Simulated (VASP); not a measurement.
# Shielding tensors and field gradients of SrHfO3, part 4 of 6

Wanted: the shieldings and field gradients at the nuclei of SrHfO3. The cell has space group P4mm, a computed entry that need not be the common form of this compound. The start is a computed cell from the Materials Project.

VASP 6.6.1, plane waves and PAW; the level of theory is named at each step.

So far. Step 2 (Ground state): The cell has a gap of 3.58 eV on this mesh and a pressure of -7.8 GPa, which holds the misfit of the given cell and coordinates with this functional, and any error of cutoff, mesh and data sets. Spin-orbit coupling is left out, which can shift or reorder these edges. Forces of up to 0.082 eV/Å remain in these settings, with PBE data sets under LDA.

## Step 4: Cell stretched

Level of this step: chemical shifts by linear response (GIPAW), LDA; plane waves and PAW (Hf_sv_GW, Sr_sv, O) (VASP).

A changed volume shows how shieldings follow the bond lengths.

Contents of INCAR:

```
SYSTEM = SrHfO3
PREC = Accurate
ENCUT = 560
EDIFF = 1E-09
NELM = 100
ISMEAR = 0
SIGMA = 0.01
LREAL = .FALSE.
ALGO = Normal
GGA = CA
NBANDS = 26
LASPH = .TRUE.
LWAVE = .FALSE.
LCHARG = .FALSE.
KPAR = 2
LCHIMAG = .TRUE.
LEFG = .TRUE.
DQ = 0.001
ICHIBARE = 1
LNMR_SYM_RED = .TRUE.
```

Contents of POSCAR:

```
SrHfO3
1.0
    4.1925640474      0.0000000000      0.0000000000
    0.0000000000      4.1925640474      0.0000000000
    0.0000000000      0.0000000000      4.2013045736
Hf Sr O
1 1 3
Direct
    0.0000000000      0.0000000000      0.9928190000
    0.5000000000      0.5000000000      0.5148160000
    0.0000000000      0.0000000000      0.4859320000
    0.0000000000      0.5000000000      0.9752170000
    0.5000000000      0.0000000000      0.9752170000
```

Contents of KPOINTS:

```
Automatic mesh
0
Gamma
6 6 6
0 0 0
```

Potentials, in the order of the species: Hf_sv_GW, Sr_sv and O (LDA family, release 64).

Started as:

```console
mpirun -np 2 vasp_std
```

The log of the run:

```text
[... set-up lines as in an earlier step ...]
 entering main loop
       N       E                     dE             d eps       ncg     rms          rms(c)
DAV:   1     0.299391950954E+03    0.29939E+03   -0.23324E+04  2080   0.159E+03
DAV:   2    -0.393453052543E+02   -0.33874E+03   -0.33235E+03  2852   0.356E+02
DAV:   3    -0.570148140787E+02   -0.17670E+02   -0.17616E+02  2646   0.892E+01
DAV:   4    -0.578036688916E+02   -0.78885E+00   -0.78787E+00  3478   0.104E+01
DAV:   5    -0.578088557757E+02   -0.51869E-02   -0.51863E-02  2646   0.939E-01    0.732E+01
DAV:   6    -0.500359390624E+02    0.77729E+01   -0.43130E+01  2328   0.336E+01    0.659E+01
DAV:   7    -0.496695850903E+02    0.36635E+00   -0.27036E+00  2792   0.103E+01    0.601E+01
DAV:   8    -0.502736461886E+02   -0.60406E+00   -0.30185E+00  2570   0.127E+01    0.957E+01
DAV:   9    -0.495677570596E+02    0.70589E+00   -0.19522E+00  2400   0.995E+00    0.161E+01
DAV:  10    -0.495694264586E+02   -0.16694E-02   -0.39322E-02  2986   0.113E+00    0.503E+00
DAV:  11    -0.495692946575E+02    0.13180E-03   -0.13724E-03  2922   0.205E-01    0.254E+00
DAV:  12    -0.495692945591E+02    0.98340E-07   -0.93680E-05  2794   0.624E-02    0.643E-01
DAV:  13    -0.495692857562E+02    0.88029E-05   -0.50289E-05  3024   0.431E-02    0.725E-02
DAV:  14    -0.495692858733E+02   -0.11714E-06   -0.58671E-06  2976   0.146E-02    0.813E-02
DAV:  15    -0.495692859108E+02   -0.37498E-07   -0.18944E-07  3140   0.258E-03    0.369E-02
DAV:  16    -0.495692858985E+02    0.12300E-07   -0.87531E-08  2776   0.205E-03    0.145E-02
DAV:  17    -0.495692858979E+02    0.63756E-09   -0.10554E-08  2740   0.726E-04    0.235E-03
DAV:  18    -0.495692858979E+02   -0.49567E-10   -0.12426E-09  1958   0.278E-04
ion   1
     0.0000000    -0.0000000     0.0000000    -0.0075446     0.0000000    -0.0000000
     0.0000654    -0.0000000     0.0000000    -0.0075445     0.0000000    -0.0000000
     0.0000901    -0.0000000     0.0000000    -0.0075445     0.0000000    -0.0000000
     0.0001241    -0.0000000     0.0000000    -0.0075445     0.0000000    -0.0000000
     0.0001709    -0.0000000     0.0000000    -0.0075445     0.0000000    -0.0000000

     0.0000000     0.0000000     0.0000000    -1.5587901     0.0000000    -0.0000000
     0.0000654     0.0000000     0.0000000    -1.5567790     0.0000000    -0.0000000
     0.0000901     0.0000000     0.0000000    -1.5557884     0.0000000    -0.0000000
     0.0001241     0.0000000     0.0000000    -1.5542582     0.0000000    -0.0000000
     0.0001709     0.0000000     0.0000000    -1.5519045     0.0000000    -0.0000000

ion   2
     0.0000000     0.0000000     0.0000000    -0.0494802     0.0000000     0.0000000
     0.0000516     0.0000000     0.0000000    -0.0494802     0.0000000     0.0000000
     0.0000711     0.0000000     0.0000000    -0.0494802     0.0000000     0.0000000
     0.0000979     0.0000000     0.0000000    -0.0494802     0.0000000     0.0000000
     0.0001348     0.0000000     0.0000000    -0.0494802     0.0000000     0.0000000

     0.0000000     0.0000000     0.0000000    -2.3235100     0.0000000     0.0000000
     0.0000516     0.0000000     0.0000000    -2.3233729     0.0000000     0.0000000
     0.0000711     0.0000000     0.0000000    -2.3232978     0.0000000     0.0000000
     0.0000979     0.0000000     0.0000000    -2.3231771     0.0000000     0.0000000
     0.0001348     0.0000000     0.0000000    -2.3229841     0.0000000     0.0000000

ion   3
     0.0000000     0.0000000    -0.0000000     6.7637233    -0.0000000     0.0000000
     0.0000293     0.0000000    -0.0000000     6.7637232    -0.0000000     0.0000000
     0.0000403     0.0000000    -0.0000000     6.7637232    -0.0000000     0.0000000
     0.0000555     0.0000000    -0.0000000     6.7637232    -0.0000000     0.0000000
     0.0000765     0.0000000    -0.0000000     6.7637230    -0.0000000     0.0000000

     0.0000000     0.0000000    -0.0000000    14.5713617    -0.0000000     0.0000000
     0.0000293     0.0000000    -0.0000000    14.5713588    -0.0000000     0.0000000
     0.0000403     0.0000000    -0.0000000    14.5713568    -0.0000000     0.0000000
     0.0000555     0.0000000    -0.0000000    14.5713535    -0.0000000     0.0000000
     0.0000765     0.0000000    -0.0000000    14.5713479    -0.0000000     0.0000000

ion   4
     0.0000000     0.0000000     0.0000000    -3.1458430     0.0000000    -5.7488684
     0.0000293     0.0000000     0.0000000    -3.1458430     0.0000000    -5.7488683
     0.0000403     0.0000000     0.0000000    -3.1458430     0.0000000    -5.7488683
     0.0000555     0.0000000     0.0000000    -3.1458429     0.0000000    -5.7488682
     0.0000765     0.0000000     0.0000000    -3.1458429     0.0000000    -5.7488682

     0.0000000     0.0000000     0.0000000    -6.5791874     0.0000000   -12.3334792
     0.0000293     0.0000000     0.0000000    -6.5791861     0.0000000   -12.3334767
     0.0000403     0.0000000     0.0000000    -6.5791852     0.0000000   -12.3334751
     0.0000555     0.0000000     0.0000000    -6.5791838     0.0000000   -12.3334723
     0.0000765     0.0000000     0.0000000    -6.5791813     0.0000000   -12.3334676

ion   5
     0.0000000    -0.0000000    -0.0000000    -3.1458430     0.0000000     5.7488684
     0.0000293    -0.0000000    -0.0000000    -3.1458430     0.0000000     5.7488683
     0.0000403    -0.0000000    -0.0000000    -3.1458430     0.0000000     5.7488683
     0.0000555    -0.0000000    -0.0000000    -3.1458429     0.0000000     5.7488682
     0.0000765    -0.0000000    -0.0000000    -3.1458429     0.0000000     5.7488682

     0.0000000    -0.0000000    -0.0000000    -6.5791874     0.0000000    12.3334792
     0.0000293    -0.0000000    -0.0000000    -6.5791861     0.0000000    12.3334767
     0.0000403    -0.0000000    -0.0000000    -6.5791852     0.0000000    12.3334751
     0.0000555    -0.0000000    -0.0000000    -6.5791838     0.0000000    12.3334723
     0.0000765    -0.0000000    -0.0000000    -6.5791813     0.0000000    12.3334676

   1 F= -.49569286E+02 E0= -.49569286E+02  d E =-.170002E-93
DAV:   1    -0.462001745924E+03   -0.46200E+03    0.00000E+00     0   0.000E+00
DAV:   2    -0.462001745924E+03    0.00000E+00    0.00000E+00     0   0.000E+00
BDIR= 1  IDIR= 2  IQ= -1
DAV:   1    -0.923963978396E+03   -0.92396E+03   -0.48099E-02  2242   0.125E+00
DAV:   2    -0.923964266473E+03   -0.28808E-03   -0.28808E-03  2682   0.293E-01
DAV:   3    -0.923964272362E+03   -0.58893E-05   -0.58892E-05  3124   0.286E-02
DAV:   4    -0.923964272388E+03   -0.26462E-07   -0.26528E-07  2746   0.231E-03
DAV:   5    -0.923964272389E+03   -0.50159E-09   -0.46217E-09  2622   0.207E-04
[...]
N       E                     dE             d eps       ncg     rms
RMM:   1    -0.153916554452E+03   -0.15392E+03   -0.22678E+02  3301   0.618E+01
RMM:   2    -0.160911485737E+03   -0.69949E+01   -0.18137E+01  3930   0.111E+01
RMM:   3    -0.161241553283E+03   -0.33007E+00   -0.87701E-01  3975   0.202E+00
RMM:   4    -0.161260833664E+03   -0.19280E-01   -0.44530E-02  4064   0.451E-01
RMM:   5    -0.161261945839E+03   -0.11122E-02   -0.31120E-03  4012   0.101E-01
RMM:   6    -0.161262027197E+03   -0.81358E-04   -0.20347E-04  3998   0.250E-02
RMM:   7    -0.161262033523E+03   -0.63258E-05   -0.17811E-05  3612   0.640E-03
RMM:   8    -0.161262034014E+03   -0.49137E-06   -0.11432E-06  3118   0.165E-03
RMM:   9    -0.161262034054E+03   -0.40141E-07   -0.11102E-07  2599   0.456E-04
RMM:  10    -0.161262034058E+03   -0.37681E-08   -0.96647E-09  2117   0.145E-04
RMM:  11    -0.161262034058E+03   -0.27578E-09   -0.62901E-10  1631   0.699E-05
BDIR= 3  IDIR= 1  IQ=  0
DAV:   1    -0.924003561436E+03   -0.92400E+03   -0.34634E-10  1344   0.131E-04
DAV:   2    -0.924003561436E+03   -0.13722E-09   -0.70714E-11  1304   0.508E-05
       N       E                     dE             d eps       ncg     rms
RMM:   1    -0.153876986950E+03   -0.15388E+03   -0.22653E+02  3298   0.618E+01
RMM:   2    -0.160850249117E+03   -0.69733E+01   -0.18058E+01  3927   0.111E+01
RMM:   3    -0.161179377494E+03   -0.32913E+00   -0.87036E-01  3973   0.202E+00
RMM:   4    -0.161198695734E+03   -0.19318E-01   -0.44446E-02  4058   0.452E-01
RMM:   5    -0.161199821838E+03   -0.11261E-02   -0.31256E-03  3999   0.101E-01
RMM:   6    -0.161199905035E+03   -0.83196E-04   -0.20550E-04  3937   0.252E-02
RMM:   7    -0.161199911596E+03   -0.65617E-05   -0.18075E-05  3529   0.646E-03
RMM:   8    -0.161199912113E+03   -0.51687E-06   -0.11430E-06  3062   0.168E-03
RMM:   9    -0.161199912160E+03   -0.46361E-07   -0.11752E-07  2576   0.483E-04
RMM:  10    -0.161199912164E+03   -0.43924E-08   -0.99166E-09  2137   0.154E-04
RMM:  11    -0.161199912164E+03   -0.45580E-09   -0.89020E-10  1641   0.749E-05
BDIR= 3  IDIR= 1  IQ=  1
DAV:   1    -0.924057594563E+03   -0.92406E+03   -0.40880E-02  2178   0.125E+00
DAV:   2    -0.924057903804E+03   -0.30924E-03   -0.30924E-03  2898   0.300E-01
DAV:   3    -0.924057909903E+03   -0.60993E-05   -0.60993E-05  3012   0.307E-02
DAV:   4    -0.924057909942E+03   -0.38883E-07   -0.38880E-07  2948   0.280E-03
DAV:   5    -0.924057909943E+03   -0.66814E-09   -0.74112E-09  2608   0.242E-04
       N       E                     dE             d eps       ncg     rms
RMM:   1    -0.153838069465E+03   -0.15384E+03   -0.22629E+02  3300   0.618E+01
RMM:   2    -0.160789523469E+03   -0.69515E+01   -0.17988E+01  3926   0.111E+01
RMM:   3    -0.161117135639E+03   -0.32761E+00   -0.86236E-01  3971   0.202E+00
RMM:   4    -0.161136332197E+03   -0.19197E-01   -0.44280E-02  4062   0.452E-01
RMM:   5    -0.161137451277E+03   -0.11191E-02   -0.31002E-03  4010   0.101E-01
RMM:   6    -0.161137533602E+03   -0.82325E-04   -0.20261E-04  3998   0.252E-02
RMM:   7    -0.161137540115E+03   -0.65126E-05   -0.17945E-05  3604   0.647E-03
RMM:   8    -0.161137540633E+03   -0.51869E-06   -0.11840E-06  3128   0.168E-03
RMM:   9    -0.161137540678E+03   -0.44514E-07   -0.11513E-07  2602   0.463E-04
RMM:  10    -0.161137540682E+03   -0.43057E-08   -0.10668E-08  2119   0.148E-04
RMM:  11    -0.161137540682E+03   -0.36312E-09   -0.71322E-10  1634   0.701E-05
BDIR= 3  IDIR= 2  IQ= -1
DAV:   1    -0.923963978396E+03   -0.92396E+03   -0.48099E-02  2242   0.125E+00
DAV:   2    -0.923964266473E+03   -0.28808E-03   -0.28808E-03  2682   0.293E-01
DAV:   3    -0.923964272362E+03   -0.58892E-05   -0.58892E-05  3124   0.286E-02
DAV:   4    -0.923964272388E+03   -0.26494E-07   -0.26528E-07  2746   0.231E-03
DAV:   5    -0.923964272389E+03   -0.50488E-09   -0.46233E-09  2622   0.207E-04
       N       E                     dE             d eps       ncg     rms
RMM:   1    -0.133785522132E+03   -0.13379E+03   -0.14587E+02  3308   0.576E+01
RMM:   2    -0.138638202512E+03   -0.48527E+01   -0.16525E+01  3950   0.103E+01
RMM:   3    -0.138905833324E+03   -0.26763E+00   -0.63806E-01  4020   0.194E+00
RMM:   4    -0.138920637439E+03   -0.14804E-01   -0.38510E-02  4151   0.437E-01
RMM:   5    -0.138921475257E+03   -0.83782E-03   -0.23352E-03  4085   0.966E-02
RMM:   6    -0.138921531082E+03   -0.55825E-04   -0.17073E-04  4118   0.235E-02
RMM:   7    -0.138921535198E+03   -0.41158E-05   -0.11244E-05  3721   0.570E-03
RMM:   8    -0.138921535503E+03   -0.30482E-06   -0.94609E-07  3289   0.146E-03
RMM:   9    -0.138921535530E+03   -0.26900E-07   -0.80346E-08  2644   0.385E-04
RMM:  10    -0.138921535532E+03   -0.18416E-08   -0.54538E-09  2065   0.122E-04
RMM:  11    -0.138921535532E+03   -0.97998E-10   -0.25976E-10  1584   0.647E-05
BDIR= 3  IDIR= 2  IQ=  0
DAV:   1    -0.924003561436E+03   -0.92400E+03   -0.34833E-10  1344   0.131E-04
DAV:   2    -0.924003561436E+03   -0.82537E-10   -0.71723E-11  1304   0.508E-05
       N       E                     dE             d eps       ncg     rms
RMM:   1    -0.133803367858E+03   -0.13380E+03   -0.14592E+02  3307   0.576E+01
RMM:   2    -0.138659159113E+03   -0.48558E+01   -0.16536E+01  3951   0.103E+01
RMM:   3    -0.138926634953E+03   -0.26748E+00   -0.63665E-01  4017   0.194E+00
RMM:   4    -0.138941460626E+03   -0.14826E-01   -0.38559E-02  4138   0.438E-01
RMM:   5    -0.138942301829E+03   -0.84120E-03   -0.23465E-03  4061   0.970E-02
RMM:   6    -0.138942357743E+03   -0.55914E-04   -0.17040E-04  4071   0.236E-02
RMM:   7    -0.138942361854E+03   -0.41109E-05   -0.11285E-05  3691   0.571E-03
RMM:   8    -0.138942362154E+03   -0.30047E-06   -0.90445E-07  3251   0.145E-03
RMM:   9    -0.138942362184E+03   -0.29348E-07   -0.82566E-08  2603   0.401E-04
RMM:  10    -0.138942362186E+03   -0.19446E-08   -0.53987E-09  2071   0.128E-04
RMM:  11    -0.138942362186E+03   -0.15092E-09   -0.30932E-10  1589   0.658E-05
BDIR= 3  IDIR= 2  IQ=  1
DAV:   1    -0.924043417094E+03   -0.92404E+03   -0.48020E-02  2238   0.125E+00
DAV:   2    -0.924043704807E+03   -0.28771E-03   -0.28771E-03  2682   0.293E-01
DAV:   3    -0.924043710657E+03   -0.58500E-05   -0.58500E-05  3122   0.286E-02
DAV:   4    -0.924043710684E+03   -0.26730E-07   -0.26673E-07  2746   0.231E-03
DAV:   5    -0.924043710684E+03   -0.42746E-09   -0.47276E-09  2636   0.208E-04
       N       E                     dE             d eps       ncg     rms
RMM:   1    -0.133820182841E+03   -0.13382E+03   -0.14596E+02  3304   0.576E+01
RMM:   2    -0.138679212181E+03   -0.48590E+01   -0.16549E+01  3952   0.103E+01
RMM:   3    -0.138946442258E+03   -0.26723E+00   -0.63608E-01  4017   0.194E+00
RMM:   4    -0.138961160060E+03   -0.14718E-01   -0.38503E-02  4150   0.437E-01
RMM:   5    -0.138961993397E+03   -0.83334E-03   -0.23123E-03  4083   0.964E-02
RMM:   6    -0.138962048815E+03   -0.55418E-04   -0.16953E-04  4117   0.235E-02
RMM:   7    -0.138962052879E+03   -0.40638E-05   -0.11061E-05  3721   0.565E-03
RMM:   8    -0.138962053180E+03   -0.30144E-06   -0.94157E-07  3301   0.146E-03
RMM:   9    -0.138962053207E+03   -0.26826E-07   -0.80204E-08  2633   0.383E-04
RMM:  10    -0.138962053209E+03   -0.18338E-08   -0.54107E-09  2065   0.121E-04
RMM:  11    -0.138962053209E+03   -0.96463E-10   -0.25475E-10  1584   0.641E-05
       N       E                     dE             d eps       ncg     rms
RLQ:   1    -0.156627477456E+01   -0.15663E+01   -0.39536E+00  3100   0.880E+00
RLQ:   2    -0.164914610694E+01   -0.82871E-01   -0.16651E-01  3658   0.111E+00
RLQ:   3    -0.165342622655E+01   -0.42801E-02   -0.10316E-02  3653   0.206E-01
RLQ:   4    -0.165370053461E+01   -0.27431E-03   -0.72032E-04  3732   0.516E-02
RLQ:   5    -0.165371841964E+01   -0.17885E-04   -0.39464E-05  3506   0.117E-02
RLQ:   6    -0.165371959735E+01   -0.11777E-05   -0.36452E-06  2939   0.298E-03
RLQ:   7    -0.165371968137E+01   -0.84022E-07   -0.16568E-07  2503   0.699E-04
RLQ:   8    -0.165371968612E+01   -0.47546E-08   -0.14490E-08  2187   0.203E-04
RLQ:   9    -0.165371968648E+01   -0.35363E-09   -0.69062E-10  1616   0.766E-05
```

It took 4.9 min on 2 MPI ranks of Intel Xeon 6975P-C (Granite Rapids), shared host; peak memory 1.2 GiB; 9.4 min of CPU time.

From OUTCAR (step 4):

```text
  LATTYP: Found a simple tetragonal cell.
 ALAT       =     4.1925640474
 C/A-ratio  =     1.0020847687

The static configuration has the point symmetry C_4v.

 Found     40 irreducible k-points:

   ENCUT  =  560.0 eV  41.16 Ry    6.42 a.u.   8.09  8.09  8.11*2*pi/ulx,y,z

   NELECT =      40.0000    total number of electrons

  Total       -6.1813919     -6.1813919     -6.1373992      0.0000000      0.0000000      0.0000000
  in kB     -134.1075668   -134.1075668   -133.1531290      0.0000000      0.0000000      0.0000000
  external PRESSURE =    -133.7894209 kB  Pullay stress =       0.0000000 kB

  energy-cutoff  :      560.00
  volume of cell :       73.85
      direct lattice vectors                 reciprocal lattice vectors
     4.192564047  0.000000000  0.000000000     0.238517525  0.000000000  0.000000000
     0.000000000  4.192564047  0.000000000     0.000000000  0.238517525  0.000000000
     0.000000000  0.000000000  4.201304574     0.000000000  0.000000000  0.238021306

 POSITION                                       TOTAL-FORCE (eV/Angst)
 -----------------------------------------------------------------------------------
      0.00000      0.00000      4.17114         0.000000     -0.000000     -0.011316
      2.09628      2.09628      2.16290        -0.000000      0.000000      0.139399
      0.00000      0.00000      2.04155        -0.000000     -0.000000     -0.071259
      0.00000      2.09628      4.09718        -0.000000     -0.000000     -0.028412
      2.09628      0.00000      4.09718        -0.000000     -0.000000     -0.028412
 -----------------------------------------------------------------------------------
    total drift:                                0.000000      0.000000      0.000281

 Electric field gradients after diagonalization (V/A^2)
 (convention: |V_zz| > |V_xx| > |V_yy|)
----------------------------------------------------------------------
 ion       V_xx      V_yy      V_zz     asymmetry (V_yy - V_xx)/ V_zz
----------------------------------------------------------------------
   1      -0.976    -0.976     1.951       0.000
   2      -1.453    -1.453     2.906       0.000
   3       6.587     6.587   -13.174       0.000
   4       6.733     5.697   -12.429       0.083
   5       6.733     5.697   -12.429       0.083
----------------------------------------------------------------------

  ORBITAL MAGNETIC SUSCEPTIBILITY, excluding core contribution
 -------------------------------------------------------------
  Approximate magnetic susceptibility, pGv (10^-6 cm^3/mole)
     1        -38.346450          0.000000          0.000000
     2          0.000000        -38.346450          0.000000
     3          0.000000          0.000000        -40.132680
 -------------------------------------------------------------
  Approximate magnetic susceptibility, vGv (10^-6 cm^3/mole)
     1        -37.163633          0.000000         -0.000000
     2          0.000000        -37.163633          0.000000
     3         -0.000000          0.000000        -39.015339

  BDIR labels direction of applied magnetic field (i.e. B0)
  For BDIR==1, B0 along x-axis, etc.
  Induced field listed along cartesian directions for each BDIR
 ------------------------------------------------------------------------------------------
                 EXCLUDING G=0 CONTRIBUTION              INCLUDING G=0 CONTRIBUTION
 ------------------------------------------------------------------------------------------
  ion  BDIR            X           Y           Z                X           Y           Z
          (   iso_shield        span        skew ) (   iso_shield        span        skew )
 ------------------------------------------------------------------------------------------
    1     1    4129.4272      0.0000      0.0000        4139.7287      0.0000      0.0000
          2       0.0000   4129.4272      0.0000           0.0000   4139.7287      0.0000
          3       0.0000      0.0000   4163.0781          -0.0000      0.0000   4173.7160
          (    4140.6442     33.6508      1.0000 ) (    4151.0578     33.9873      1.0000 )

    2     1    2974.6687      0.0000      0.0000        2984.9701      0.0000     -0.0000
          2       0.0000   2974.6687      0.0000           0.0000   2984.9701      0.0000
          3       0.0000      0.0000   2974.0314          -0.0000      0.0000   2984.6693
          (    2974.4563      0.6373     -1.0000 ) (    2984.8699      0.3008     -1.0000 )

    3     1    -192.1023      0.0000      0.0000        -181.8008      0.0000     -0.0000
          2       0.0000   -192.1023      0.0000           0.0000   -181.8008      0.0000
          3       0.0000     -0.0000     61.7262          -0.0000     -0.0000     72.3641
          (    -107.4928    253.8285      1.0000 ) (     -97.0792    254.1650      1.0000 )

    4     1    -189.1262      0.0000      0.0000        -178.8248      0.0000      0.0000
          2       0.0000     55.3728      0.0000           0.0000     65.6742      0.0000
          3       0.0000      0.0000   -194.7038           0.0000      0.0000   -184.0659
          (    -109.4858    250.0766      0.9554 ) (     -99.0722    249.7401      0.9580 )

    5     1      55.3728     -0.0000      0.0000          65.6742     -0.0000     -0.0000
          2       0.0000   -189.1262      0.0000           0.0000   -178.8248      0.0000
          3       0.0000      0.0000   -194.7038          -0.0000      0.0000   -184.0659
          (    -109.4858    250.0766      0.9554 ) (     -99.0722    249.7401      0.9580 )
 ------------------------------------------------------------------------------------------

[... 5 parts as in an earlier step ...]

[... 2 further parts left out ...]
```

Numbers from this step:

```yaml
free_energy_toten: -49.57 eV
fermi_energy: 3.075 eV
pressure: -13.38 GPa
gap_on_the_k_mesh: 3.497 eV
least_direct_gap_on_the_k_mesh: 3.818 eV
```

Valence and core; the G = 0 term is that of a spherical sample. NMR shielding, by row:

```csv
atom,isotropic shielding (ppm),span (ppm),skew,isotropic shielding without the G = 0 term (ppm)
Hf1,4151,33.99,1,4141
Sr2,2985,0.3008,-1,2974
O3,-97.08,254.2,1,-107.5
O4,-99.07,249.7,0.958,-109.5
O5,-99.07,249.7,0.958,-109.5
```

(Part 4 of 6 ends here.)

[Lines on the potential files, build, host, timing and source positions are cut from VASP's logs without a mark.]

[Logs are printed without paths, hosts, clocks, repeated set-up lines and the standing remarks that a program may print on its own settings, such as how far it seeks lower states.]

[Hosts, paths, dates, database ids (printed as entryN), source tags and the programs' standing remarks are cut or masked in the printed files.]
